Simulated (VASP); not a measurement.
# ZnPt (P4/mmm) in VASP: further runs, part 2 of 2

VASP 6.6.1. Earlier steps stand in the parts before.

## 5. Single point, PBEsol (zz strain of -1 %)

INCAR

```
SYSTEM = ZnPt
ALGO = Normal
EDIFF = 1E-6
ENCUT = 520
GGA = PS
ISIF = 2
ISMEAR = -1
LASPH = .True.
LCHARG = .True.
LELF = .True.
LREAL = .False.
LVHAR = .True.
LWAVE = .False.
NBANDS = 18
NELM = 60
PREC = Accurate
SIGMA = 0.05
```

KPOINTS

```
k-points
0
Gamma
  11 11 9
  0 0 0
```

POSCAR

```
ZnPt
1.0
    2.8640000000      0.0000000000      0.0000000000
    0.0000000000      2.8640000000      0.0000000000
    0.0000000000      0.0000000000      3.4749000000
Zn Pt
1 1
Direct
    0.5000000000      0.5000000000      0.5000000000
    0.0000000000      0.0000000000      0.0000000000
```

Potentials or basis: VASP PAW PBE potentials, release 64 (Zn, Pt).

Run with:

```sh
> cat potpaw_PBE.64/Zn/POTCAR potpaw_PBE.64/Pt/POTCAR > POTCAR
> mpirun -np 1 vasp_std > vasp.out
```

OUTCAR:

```text
SYSTEM = ZnPt
   EDIFF = 1E-6
   ENCUT = 520
   GGA = PS
   ISIF = 2
   ISMEAR = -1
   LASPH = .True.
   LREAL = .False.
   NELM = 60
   PREC = Accurate

 ion  position               nearest neighbor table
   1  0.500  0.500  0.500-   2 2.67   2 2.67   2 2.67   2 2.67   2 2.67   2 2.67   2 2.67   2 2.67

   2  0.000  0.000  0.000-   1 2.67   1 2.67   1 2.67   1 2.67   1 2.67   1 2.67   1 2.67   1 2.67

  LATTYP: Found a simple tetragonal cell.
 ALAT       =     2.8640000000
 C/A-ratio  =     1.2133030726

  Lattice vectors:

 A1 = (   2.8640000000,   0.0000000000,   0.0000000000)
 A2 = (   0.0000000000,   2.8640000000,   0.0000000000)
 A3 = (   0.0000000000,   0.0000000000,   3.4749000000)

Analysis of symmetry for initial positions (statically):
=====================================================================
 Subroutine PRICEL returns:
 Original cell was already a primitive cell.

 Routine SETGRP: Setting up the symmetry group for a
 simple tetragonal supercell.

 Subroutine GETGRP returns: Found 16 space group operations
 (whereof 16 operations were pure point group operations)
[... 157 lines left out ...]
  ---------------------------------------------------
  ext. energy  EPLUGINS =         0.00000000
  ---------------------------------------------------
  free energy    TOTEN  =        -9.67071365 eV

  energy without entropy =       -9.66544225  energy(sigma->0) =       -9.66807795

 E-fermi :   7.2656     XC(G=0): -13.0298

 val. band max:        7.2598575950   @ k =   0.4545   0.4545   0.4444
 cond. band min:       7.3880719238   @ k =   0.2727   0.1818   0.4444
 fundamental gap:      0.1282143288
 Fermi energy:         7.2655594271

 k-point     1 :       0.0000    0.0000    0.0000
  band No.  band energies     occupation
      1      -3.1559      2.00000
      2      -0.3888      2.00000
      3      -0.3341      2.00000
      4       0.4378      2.00000
      5       0.4378      2.00000
      6       0.6682      2.00000
[... 481 lines left out ...]
      5       0.4796      2.00000
      6       0.6212      2.00000
[... 10 lines left out ...]
     17      24.4278      0.00000
     18      25.6185      0.00000

 [... further k-points ...]
[... 5 lines left out ...]
  --------------------------------------------------------------------------------------
  -------------------------------------------------------------------------------------
  Total       -0.7178826     -0.7178826     -0.5919829      0.0000000      0.0000000      0.0000000
  in kB      -40.3529850    -40.3529850    -33.2760223      0.0000000      0.0000000      0.0000000
  external PRESSURE =     -37.9939974 kB  Pullay stress =       0.0000000 kB

 VOLUME and BASIS-vectors are now :
 -----------------------------------------------------------------------------
  energy-cutoff  :      520.00
  volume of cell :       28.50
      direct lattice vectors                 reciprocal lattice vectors
     2.864000000  0.000000000  0.000000000     0.349162011  0.000000000  0.000000000
     0.000000000  2.864000000  0.000000000     0.000000000  0.349162011  0.000000000
     0.000000000  0.000000000  3.474900000     0.000000000  0.000000000  0.287778066

 POSITION                                       TOTAL-FORCE (eV/Angst)
 -----------------------------------------------------------------------------------
      1.43200      1.43200      1.73745         0.000000      0.000000      0.000000
      0.00000      0.00000      0.00000         0.000000      0.000000      0.000000
 -----------------------------------------------------------------------------------
    total drift:                                0.000000      0.000000     -0.000000

  FREE ENERGIE OF THE ION-ELECTRON SYSTEM (eV)
  ---------------------------------------------------
  free  energy   TOTEN  =        -9.6707136515 eV

  energy  without entropy=       -9.6654422498  energy(sigma->0) =       -9.66807795
```

OSZICAR:

```text
N       E                     dE             d eps       ncg     rms          rms(c)
DAV:   1     0.123289532946E+03    0.12329E+03   -0.11077E+04  3924   0.166E+03
DAV:   2    -0.424218291409E+01   -0.12753E+03   -0.12052E+03  3856   0.310E+02
DAV:   3    -0.100919780664E+02   -0.58498E+01   -0.57983E+01  4228   0.693E+01
DAV:   4    -0.101483903478E+02   -0.56412E-01   -0.56385E-01  4174   0.599E+00
DAV:   5    -0.101490678305E+02   -0.67748E-03   -0.67747E-03  4162   0.716E-01    0.104E+01
DAV:   6    -0.971973522025E+01    0.42933E+00   -0.10902E+00  4294   0.190E+01    0.539E+00
DAV:   7    -0.968094028104E+01    0.38795E-01   -0.45451E-02  5302   0.317E+00    0.244E+00
DAV:   8    -0.967090359158E+01    0.10037E-01   -0.12448E-02  4196   0.117E+00    0.197E-01
DAV:   9    -0.967073406508E+01    0.16953E-03   -0.55632E-04  4622   0.640E-01    0.825E-02
DAV:  10    -0.967071373636E+01    0.20329E-04   -0.12844E-04  4030   0.902E-02    0.211E-02
DAV:  11    -0.967071365147E+01    0.84895E-07   -0.84228E-06  4312   0.283E-02
   1 F= -.96707137E+01 E0= -.96680780E+01  d E =-.527140E-02
```

stdout:

```text
POSCAR found type information on POSCAR ZnPt
 POSCAR found :  2 types and       2 ions
 scaLAPACK will be used
 -----------------------------------------------------------------------------
|                                                                             |
|                                                                             |
|     You enforced a specific xc type in the INCAR file but a different       |
|     I HOPE YOU KNOW WHAT YOU ARE DOING!                                     |
|                                                                             |
 -----------------------------------------------------------------------------

 LDA part: xc-table for (Slater+PW92), standard interpolation
 POSCAR, INCAR and KPOINTS ok, starting setup
 FFT: planning ... GRIDC
 FFT: planning ... GRID_SOFT
 FFT: planning ... GRID
 WAVECAR not read
 entering main loop
```

It took 15 s on 1 thread of Intel Xeon Platinum 8559C (Emerald Rapids), shared host; peak memory 0.18 GiB.

What came out:

* Free energy: -9.6707 eV
* Pressure: -3.8 GPa
* Band gap on the k mesh: none (metal or under the smearing width)

Stress tensor (GPa, compression positive):
```
-4.04  0.00  0.00
 0.00 -4.04  0.00
 0.00  0.00 -3.33
```

Levels at points of the mesh, in eV from the Fermi level:
```tsv
k point	band 8	band 9	band 10	band 11	band 12	band 13	band 14	band 15
(0.00, 0.00, 0.00)	-3.90	-1.44	-1.44	-0.89	2.65	8.35	8.35	9.21
```

Caveat: the PAW data sets were made with another functional, which shifts forces and pressure a little.

## 6. Summary

```tsv
cell	gap on the mesh (eV)	pressure (GPa)
equal xx and yy strain of -2 %	none	2.6
zz strain of -2 %	none	-1.8
equal xx and yy strain of -1 %	none	-1.7
zz strain of -1 %	none	-3.8
```

Alike in all rows: task single point; level PBEsol; potentials or basis VASP PAW PBE potentials, release 64 (Zn, Pt); no spin polarisation; k mesh 11 × 11 × 9; cutoff (eV) 520; smearing fermi-dirac 0.05 eV.

Caveats: the PAW data sets were made with another functional, which shifts forces and pressure a little.

Total energies depend on the potentials used, so only differences within one code and one set of settings carry meaning.
